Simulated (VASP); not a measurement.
# YPt3 (Pm-3m) in VASP: notebook

Runs on YPt3. Level: r2SCAN. Tasks: relaxation of the atoms.

All numbers are computed with VASP 6.6.1; they aren't measurements. Logs are shortened: lines on timing, memory, paths and dates and some standing lists are left out, and cuts for length are marked.

## Step 1: The cell of the first run

It takes space group Pm-3m (No. 221, cubic). Conventional cell: a = 4.014 Å, b = 4.014 Å, c = 4.014 Å, α = 90.00°, β = 90.00°, γ = 90.00°. Y (site symmetry m-3m) has 12 Pt at 2.84 Å within 3.7 Å. Within 3.7 Å of Pt (site symmetry 4/mmm) lie 4 Y at 2.84 Å and 8 Pt at 2.84 Å.

## Step 2: Relaxation of the atoms, r2SCAN

Contents of POSCAR:

```
YPt3
1.0
    4.0141487600      0.0000000000      0.0000000000
    0.0000000000      4.0141487600      0.0000000000
    0.0000000000      0.0000000000      4.0141487600
Y Pt
1 3
Direct
    0.0000000000      0.0000000000      0.0000000000
    0.0000000000      0.5000000000      0.5000000000
    0.5000000000      0.0000000000      0.5000000000
    0.5000000000      0.5000000000      0.0000000000
```

Contents of INCAR.step1:

```
  PREC = Accurate
  ENCUT = 500
  ISMEAR = -1
  SIGMA = 0.1
  LREAL = False
  LASPH = True
  NELM = 120
  GGA = PE
  ALGO = Normal
  EDIFF = 1E-5
  LWAVE = True
  LCHARG = False
  GGA_COMPAT = False
  IBRION = 2
  EDIFFG = -0.01
  NELMIN = 4
  NSW = 100
```

Contents of INCAR.step2:

```
  PREC = Accurate
  ENCUT = 500
  EDIFF = 1E-7
  ISMEAR = -1
  SIGMA = 0.1
  LREAL = False
  LASPH = True
  NELM = 120
  ALGO = Normal
  ISIF = 2
  LWAVE = False
  LCHARG = False
  METAGGA = R2SCAN
  LMIXTAU = True
  IBRION = 2
  NSW = 50
  EDIFFG = -0.01
  ISTART = 1
  GGA_COMPAT = False
  NELMIN = 4
```

Contents of KPOINTS:

```
regular mesh
0
Gamma
  8 8 8
```

Potentials or basis: VASP PAW PBE potentials, release 64 (Y_sv, Pt).

Launch:

```bash
$ cat potpaw_PBE.64/Y_sv/POTCAR potpaw_PBE.64/Pt/POTCAR > POTCAR
$ cp INCAR.step1 INCAR
$ mpirun -np 1 vasp_std > vasp.out
$ cp INCAR.step2 INCAR
$ mpirun -np 1 vasp_std > vasp.out
```

OUTCAR:

```text
PREC = Accurate
   ENCUT = 500
   EDIFF = 1E-7
   ISMEAR = -1
   LREAL = False
   LASPH = True
   NELM = 120
   ISIF = 2
   METAGGA = R2SCAN
   IBRION = 2
   NSW = 50
   EDIFFG = -0.01
   ISTART = 1
   NELMIN = 4

 ion  position               nearest neighbor table
   1  0.000  0.000  0.000-   2 2.84   3 2.84   4 2.84   2 2.84   3 2.84   2 2.84   4 2.84   2 2.84
                             3 2.84   4 2.84   3 2.84   4 2.84
   2  0.000  0.500  0.500-   1 2.84   3 2.84   4 2.84   1 2.84   4 2.84   1 2.84   3 2.84   1 2.84
                             3 2.84   4 2.84   4 2.84   3 2.84
   3  0.500  0.000  0.500-   1 2.84   2 2.84   4 2.84   1 2.84   4 2.84   2 2.84   4 2.84   4 2.84
                             1 2.84   2 2.84   1 2.84   2 2.84
   4  0.500  0.500  0.000-   1 2.84   2 2.84   3 2.84   2 2.84   3 2.84   1 2.84   3 2.84   3 2.84
                             1 2.84   2 2.84   2 2.84   1 2.84

  LATTYP: Found a simple cubic cell.
 ALAT       =     4.0141487600

  Lattice vectors:

 A1 = (   4.0141487600,   0.0000000000,   0.0000000000)
 A2 = (   0.0000000000,   4.0141487600,   0.0000000000)
 A3 = (   0.0000000000,   0.0000000000,   4.0141487600)

Analysis of symmetry for initial positions (statically):
=====================================================================
 Subroutine PRICEL returns:
 Original cell was already a primitive cell.

 Routine SETGRP: Setting up the symmetry group for a
 simple cubic supercell.

 Subroutine GETGRP returns: Found 48 space group operations
 (whereof 48 operations were pure point group operations)
 out of a pool of 48 trial point group operations.

The static configuration has the point symmetry O_h .

Analysis of symmetry for dynamics (positions and initial velocities):
=====================================================================
 Subroutine PRICEL returns:
 Original cell was already a primitive cell.

 Routine SETGRP: Setting up the symmetry group for a
 simple cubic supercell.

 Subroutine GETGRP returns: Found 48 space group operations
 (whereof 48 operations were pure point group operations)
 out of a pool of 48 trial point group operations.

The dynamic configuration has the point symmetry O_h .

 Subroutine INISYM returns: Found 48 space group operations
 (whereof 48 operations are pure point group operations),
 and found     1 'primitive' translations

----------------------------------------------------------------------------------------

                                     Primitive cell

[... 97 lines left out ...]
   NSW    =     50    number of steps for IOM
   IBRION =      2    ionic relax: 0-MD 1-quasi-New 2-CG
   NFREE  =      1    steps in history (QN), initial steepest desc. (CG)
   ISIF   =      2    stress and relaxation
   ISYM   =      2    0-nonsym 1-usesym 2-fastsym
   POTIM  = 0.5000    time-step for ionic-motion
   TEBEG  =    0.0;   TEEND  =   0.0 temperature during run
   PSTRESS=    0.0 pullay stress
   NELECT =      41.0000    total number of electrons
   NUPDOWN=      -1.0000    fix difference up-down
   EMIN   =  10.00;   EMAX   =-10.00  energy-range for DOS
   EFERMI =   0.00;   METHOD = LEGACY
   ISMEAR =    -1;   SIGMA  =   0.10  broadening in eV -4-tet -1-fermi 0-gaus
   EFERMI_NEDOS =   21; number of points for ismear=-14 and -15
   IALGO  =     38    algorithm
   IMIX   =      4    mixing-type and parameters
     AMIX     =   0.40;   BMIX     =  1.00
     AMIX_MAG =   1.60;   BMIX_MAG =  1.00
  volume/ion in A,a.u.               =      16.17       109.12
  Fermi-wavevector in a.u.,A,eV,Ry     =   1.406294  2.657509 26.907719  1.977662
  Thomas-Fermi vector in A             =   2.528668
   LORBIT       =      0    0 simple, 1 ext, 2 COOP (PROOUT), +10 PAW based schemes
   METAGGA = R2SCAN    functional components
   LHFCALC =     F    Hartree Fock is set to
   AEXX    =    0.0000 exact exchange contribution
   IVDW    =     0    specifies the selected vdW correction
   LEPSILON=     F    determine dielectric tensor
   LRPA    =     F    only Hartree local field effects (RPA)
 conjugate gradient relaxation of ions
 non-spin polarized calculation
  energy-cutoff  :      500.00
  volume of cell :       64.68
 maximum number of plane-waves:      1671
 NGX is ok and might be reduce to    30
   NGX = 15   NGY = 15   NGZ = 15

 number of electron      41.0000006 magnetization

 Free energy of the ion-electron system (eV)
  ---------------------------------------------------
  ext. energy  EPLUGINS =         0.00000000
  ---------------------------------------------------
  free energy    TOTEN  =      -178.91948990 eV

  energy without entropy =     -178.83186273  energy(sigma->0) =     -178.87567631

 E-fermi :   9.2780     XC(G=0): -13.9756

 val. band max:        9.2553094359   @ k =   0.3750   0.3750   0.3750
 cond. band min:       9.2932306677   @ k =   0.5000   0.1250   0.0000
 fundamental gap:      0.0379212318
 Fermi energy:         9.2779740214

 k-point     1 :       0.0000    0.0000    0.0000
  band No.  band energies     occupation
      1     -33.5474      2.00000
      2     -13.0150      2.00000
      3     -13.0150      2.00000
      4     -13.0150      2.00000
      5       0.2275      2.00000
      6       2.8409      2.00000
[... 637 lines left out ...]
     23      11.6265      0.00000
     24      12.7022      0.00000

 [... further k-points ...]

------------------------ aborting loop because EDIFF is reached ----------------------------------------

  FORCE on cell =-STRESS in cart. coord.  units (eV):
  Direction    XX          YY          ZZ          XY          YZ          ZX
  --------------------------------------------------------------------------------------
  -------------------------------------------------------------------------------------
  Total        5.6071868      5.6071868      5.6071868     -0.0000000     -0.0000000      0.0000000
  in kB      138.8913569    138.8913569    138.8913569     -0.0000000     -0.0000000      0.0000000
  external PRESSURE =     138.8913569 kB  Pullay stress =       0.0000000 kB

 VOLUME and BASIS-vectors are now :
 -----------------------------------------------------------------------------
  energy-cutoff  :      500.00
  volume of cell :       64.68
      direct lattice vectors                 reciprocal lattice vectors
     4.014148760  0.000000000  0.000000000     0.249118819  0.000000000  0.000000000
     0.000000000  4.014148760  0.000000000     0.000000000  0.249118819  0.000000000
     0.000000000  0.000000000  4.014148760     0.000000000  0.000000000  0.249118819

 POSITION                                       TOTAL-FORCE (eV/Angst)
 -----------------------------------------------------------------------------------
      0.00000      0.00000      0.00000         0.000000      0.000000      0.000000
      0.00000      2.00707      2.00707         0.000000      0.000000      0.000000
      2.00707      0.00000      2.00707         0.000000      0.000000      0.000000
      2.00707      2.00707      0.00000         0.000000      0.000000      0.000000
 -----------------------------------------------------------------------------------
    total drift:                                0.000000      0.000000     -0.000000

  FREE ENERGIE OF THE ION-ELECTRON SYSTEM (eV)
  ---------------------------------------------------
  free  energy   TOTEN  =      -178.9194898966 eV

  energy  without entropy=     -178.8318627294  energy(sigma->0) =     -178.87567631

 reached required accuracy - stopping structural energy minimisation
```

OSZICAR.step1:

```text
N       E                     dE             d eps       ncg     rms          rms(c)
DAV:   1     0.245034543908E+03    0.24503E+03   -0.21049E+04  1680   0.162E+03
DAV:   2    -0.199356329592E+02   -0.26497E+03   -0.26046E+03  2016   0.358E+02
DAV:   3    -0.297997005584E+02   -0.98641E+01   -0.97344E+01  2400   0.575E+01
DAV:   4    -0.299917067349E+02   -0.19201E+00   -0.19195E+00  2080   0.779E+00
DAV:   5    -0.299964146718E+02   -0.47079E-02   -0.47078E-02  2344   0.101E+00    0.568E+01
DAV:   6    -0.286872178578E+02    0.13092E+01   -0.74783E+00  2056   0.154E+01    0.246E+01
DAV:   7    -0.285126627892E+02    0.17456E+00   -0.11652E+00  1752   0.584E+00    0.138E+01
DAV:   8    -0.284724646759E+02    0.40198E-01   -0.31871E-01  2080   0.364E+00    0.217E+00
DAV:   9    -0.284689886259E+02    0.34761E-02   -0.35768E-02  1816   0.119E+00    0.140E+00
DAV:  10    -0.284687021534E+02    0.28647E-03   -0.17327E-03  1984   0.263E-01    0.152E-01
DAV:  11    -0.284687432543E+02   -0.41101E-04   -0.18835E-04  1960   0.106E-01    0.140E-01
DAV:  12    -0.284687314545E+02    0.11800E-04   -0.60283E-05  1800   0.434E-02    0.126E-02
DAV:  13    -0.284687309837E+02    0.47080E-06   -0.27579E-06   880   0.108E-02
   1 F= -.28468731E+02 E0= -.28422841E+02  d E =-.284687E+02
```

Wall time 2.1 min (1 thread of Intel Xeon Platinum 8488C (Sapphire Rapids), shared host); peak memory 0.21 GiB.

Results:

```yaml
Free_energy: -178.9195 eV
Pressure_after_relaxing: 13.9 GPa
Band_gap_on_the_k_mesh: zero (an odd number of electrons rules out a gap without spin polarisation)
```

Final structure:
```yaml
crystal:
  lattice:
    - [4.01415, 0.00000, 0.00000]
    - [0.00000, 4.01415, 0.00000]
    - [0.00000, 0.00000, 4.01415]
  atoms:
    - { symbol: Y, position: [0.00000, 0.00000, 0.00000] }
    - { symbol: Pt, position: [0.00000, 0.50000, 0.50000] }
    - { symbol: Pt, position: [0.50000, 0.00000, 0.50000] }
    - { symbol: Pt, position: [0.50000, 0.50000, 0.00000] }
```

Levels at points of the mesh, in eV from the Fermi level:
```csv
k point,band 18,band 19,band 20,band 21,band 22,band 23,band 24
"(0.00, 0.00, 0.00)",0.42,0.42,0.42,2.99,2.99,2.99,4.44
"(0.50, 0.00, 0.00)",-2.09,-2.09,-0.97,0.42,2.42,2.42,3.76
"(0.50, 0.50, 0.00)",-2.50,-1.96,-1.68,-1.14,2.03,2.03,3.51
"(0.50, 0.50, 0.50)",-0.06,-0.06,-0.06,1.41,1.41,1.41,3.01
```

Caveat: the relaxation stopped at its first step, so nothing moved; the PAW data sets were made with another functional, which shifts forces and pressure a little; spin-orbit coupling is left out, which moves the levels of the heavy elements.

## Step 3: Relaxation of the atoms, r2SCAN

This run uses another cell than the first one, of 17.55 Å³/atom.

Contents of POSCAR:

```
YPt3
1.0
    4.1249393600      0.0000000000      0.0000000000
    0.0000000000      4.1249393600      0.0000000000
    0.0000000000      0.0000000000      4.1249393600
Y Pt
1 3
Direct
    0.0000000000      0.0000000000      0.0000000000
    0.0000000000      0.5000000000      0.5000000000
    0.5000000000      0.0000000000      0.5000000000
    0.5000000000      0.5000000000      0.0000000000
```

Contents of INCAR.step1:

```
SYSTEM = YPt3
ALGO = Normal
EDIFF = 1E-5
EDIFFG = -0.01
ENCUT = 500
GGA = PE
GGA_COMPAT = .False.
IBRION = 2
ISMEAR = -1
LASPH = .True.
LCHARG = .False.
LREAL = .False.
LWAVE = .True.
NELM = 120
NELMIN = 4
NSW = 100
PREC = Accurate
SIGMA = 0.1
```

Contents of INCAR.step2:

```
SYSTEM = YPt3
ALGO = Normal
EDIFF = 1E-7
EDIFFG = -0.01
ENCUT = 500
GGA_COMPAT = .False.
IBRION = 2
ISIF = 2
ISMEAR = -1
ISTART = 1
LASPH = .True.
LCHARG = .False.
LMIXTAU = .True.
LREAL = .False.
LWAVE = .False.
METAGGA = R2SCAN
NELM = 120
NELMIN = 4
NSW = 50
PREC = Accurate
SIGMA = 0.1
```

Contents of KPOINTS:

```
k-points
0
Gamma
  8 8 8
  0 0 0
```

Potentials or basis: VASP PAW PBE potentials, release 64 (Y_sv, Pt).

Launch:

```bash
$ cat potpaw_PBE.64/Y_sv/POTCAR potpaw_PBE.64/Pt/POTCAR > POTCAR
$ cp INCAR.step1 INCAR
$ mpirun -np 1 vasp_std > vasp.out
$ cp INCAR.step2 INCAR
$ mpirun -np 1 vasp_std > vasp.out
```

OUTCAR:

```text
SYSTEM = YPt3
   EDIFF = 1E-7
   EDIFFG = -0.01
   ENCUT = 500
   IBRION = 2
   ISIF = 2
   ISMEAR = -1
   ISTART = 1
   LASPH = .True.
   LREAL = .False.
   METAGGA = R2SCAN
   NELM = 120
   NELMIN = 4
   NSW = 50
   PREC = Accurate

 ion  position               nearest neighbor table
   1  0.000  0.000  0.000-   2 2.92   3 2.92   4 2.92   2 2.92   3 2.92   2 2.92   4 2.92   2 2.92
                             3 2.92   4 2.92   3 2.92   4 2.92
   2  0.000  0.500  0.500-   1 2.92   3 2.92   4 2.92   1 2.92   4 2.92   1 2.92   3 2.92   1 2.92
                             3 2.92   4 2.92   4 2.92   3 2.92
   3  0.500  0.000  0.500-   1 2.92   2 2.92   4 2.92   1 2.92   4 2.92   2 2.92   4 2.92   4 2.92
                             1 2.92   2 2.92   1 2.92   2 2.92
   4  0.500  0.500  0.000-   1 2.92   2 2.92   3 2.92   2 2.92   3 2.92   1 2.92   3 2.92   3 2.92
                             1 2.92   2 2.92   2 2.92   1 2.92

  LATTYP: Found a simple cubic cell.
 ALAT       =     4.1249393600

  Lattice vectors:

 A1 = (   4.1249393600,   0.0000000000,   0.0000000000)
 A2 = (   0.0000000000,   4.1249393600,   0.0000000000)
 A3 = (   0.0000000000,   0.0000000000,   4.1249393600)

Analysis of symmetry for initial positions (statically):
=====================================================================
 Subroutine PRICEL returns:
[... 181 lines left out ...]

 k-point     1 :       0.0000    0.0000    0.0000
  band No.  band energies     occupation
      1     -34.9286      2.00000
      2     -14.3351      2.00000
      3     -14.3351      2.00000
      4     -14.3351      2.00000
      5      -0.2841      2.00000
      6       2.3909      2.00000
[... 637 lines left out ...]
     23      10.2409      0.00000
     24      11.3949      0.00000

 [... further k-points ...]

------------------------ aborting loop because EDIFF is reached ----------------------------------------

  FORCE on cell =-STRESS in cart. coord.  units (eV):
  Direction    XX          YY          ZZ          XY          YZ          ZX
  --------------------------------------------------------------------------------------
  -------------------------------------------------------------------------------------
  Total       -1.3956447     -1.3956447     -1.3956447      0.0000000      0.0000000      0.0000000
  in kB      -31.8590445    -31.8590445    -31.8590445      0.0000000      0.0000000      0.0000000
  external PRESSURE =     -31.8590445 kB  Pullay stress =       0.0000000 kB

 VOLUME and BASIS-vectors are now :
 -----------------------------------------------------------------------------
  energy-cutoff  :      500.00
  volume of cell :       70.19
      direct lattice vectors                 reciprocal lattice vectors
     4.124939360  0.000000000  0.000000000     0.242427806  0.000000000  0.000000000
     0.000000000  4.124939360  0.000000000     0.000000000  0.242427806  0.000000000
     0.000000000  0.000000000  4.124939360     0.000000000  0.000000000  0.242427806

 POSITION                                       TOTAL-FORCE (eV/Angst)
 -----------------------------------------------------------------------------------
      0.00000      0.00000      0.00000         0.000000      0.000000      0.000000
      0.00000      2.06247      2.06247         0.000000      0.000000      0.000000
      2.06247      0.00000      2.06247         0.000000      0.000000      0.000000
      2.06247      2.06247      0.00000         0.000000      0.000000      0.000000
 -----------------------------------------------------------------------------------
    total drift:                                0.000000      0.000000     -0.000000

  FREE ENERGIE OF THE ION-ELECTRON SYSTEM (eV)
  ---------------------------------------------------
  free  energy   TOTEN  =      -179.0820274856 eV

  energy  without entropy=     -178.9897496610  energy(sigma->0) =     -179.03588857

 reached required accuracy - stopping structural energy minimisation
```

OSZICAR.step1:

```text
N       E                     dE             d eps       ncg     rms          rms(c)
DAV:   1     0.233401739324E+03    0.23340E+03   -0.20831E+04  1680   0.161E+03
DAV:   2    -0.199759297080E+02   -0.25338E+03   -0.24917E+03  1976   0.346E+02
DAV:   3    -0.299550685548E+02   -0.99791E+01   -0.97412E+01  2464   0.557E+01
DAV:   4    -0.301724480995E+02   -0.21738E+00   -0.21726E+00  2040   0.817E+00
DAV:   5    -0.301782775101E+02   -0.58294E-02   -0.58290E-02  2432   0.110E+00    0.480E+01
DAV:   6    -0.289632451439E+02    0.12150E+01   -0.74519E+00  2024   0.150E+01    0.208E+01
DAV:   7    -0.287835254119E+02    0.17972E+00   -0.14527E+00  1824   0.616E+00    0.134E+01
DAV:   8    -0.287323478310E+02    0.51178E-01   -0.38396E-01  2024   0.399E+00    0.209E+00
DAV:   9    -0.287276643680E+02    0.46835E-02   -0.47176E-02  1776   0.128E+00    0.139E+00
DAV:  10    -0.287273006878E+02    0.36368E-03   -0.19441E-03  1888   0.278E-01    0.127E-01
DAV:  11    -0.287273440779E+02   -0.43390E-04   -0.27090E-04  1992   0.119E-01    0.147E-01
DAV:  12    -0.287273261095E+02    0.17968E-04   -0.85487E-05  1816   0.512E-02    0.884E-03
DAV:  13    -0.287273259189E+02    0.19055E-06   -0.30237E-06   952   0.114E-02
   1 F= -.28727326E+02 E0= -.28678841E+02  d E =-.287273E+02
```

Wall time 1.9 min (1 thread of Intel Xeon 6975P-C (Granite Rapids), shared host); peak memory 0.21 GiB.

Results:

```yaml
Free_energy: -179.0820 eV
Pressure_after_relaxing: -3.2 GPa
Band_gap_on_the_k_mesh: zero (an odd number of electrons rules out a gap without spin polarisation)
```

Final structure:
```cif
data_structure
_symmetry_space_group_name_H-M 'P 1'
_symmetry_Int_Tables_number 1
_cell_length_a 4.1249
_cell_length_b 4.1249
_cell_length_c 4.1249
_cell_angle_alpha 90.000
_cell_angle_beta 90.000
_cell_angle_gamma 90.000
_cell_volume 70.19
loop_
_atom_site_label
_atom_site_type_symbol
_atom_site_fract_x
_atom_site_fract_y
_atom_site_fract_z
_atom_site_occupancy
Y1 Y 0.00000 0.00000 0.00000 1
Pt1 Pt 0.00000 0.50000 0.50000 1
Pt2 Pt 0.50000 0.00000 0.50000 1
Pt3 Pt 0.50000 0.50000 0.00000 1
```

Levels at points of the mesh, in eV from the Fermi level:
```tsv
k point	band 19	band 20	band 21	band 22	band 23	band 24
(0.00, 0.00, 0.00)	0.33	0.33	2.88	2.88	2.88	4.07
(0.50, 0.00, 0.00)	-1.88	-0.89	0.33	2.39	2.39	3.56
(0.50, 0.50, 0.00)	-1.76	-1.49	-0.91	1.75	1.75	3.39
(0.50, 0.50, 0.50)	-0.09	-0.02	1.29	1.29	1.29	2.68
```

Caveat: the relaxation stopped at its first step, so nothing moved; the PAW data sets were made with another functional, which shifts forces and pressure a little; spin-orbit coupling is left out, which moves the levels of the heavy elements.

The gap in the log of VASP goes by the Fermi energy; the results here count the filled bands.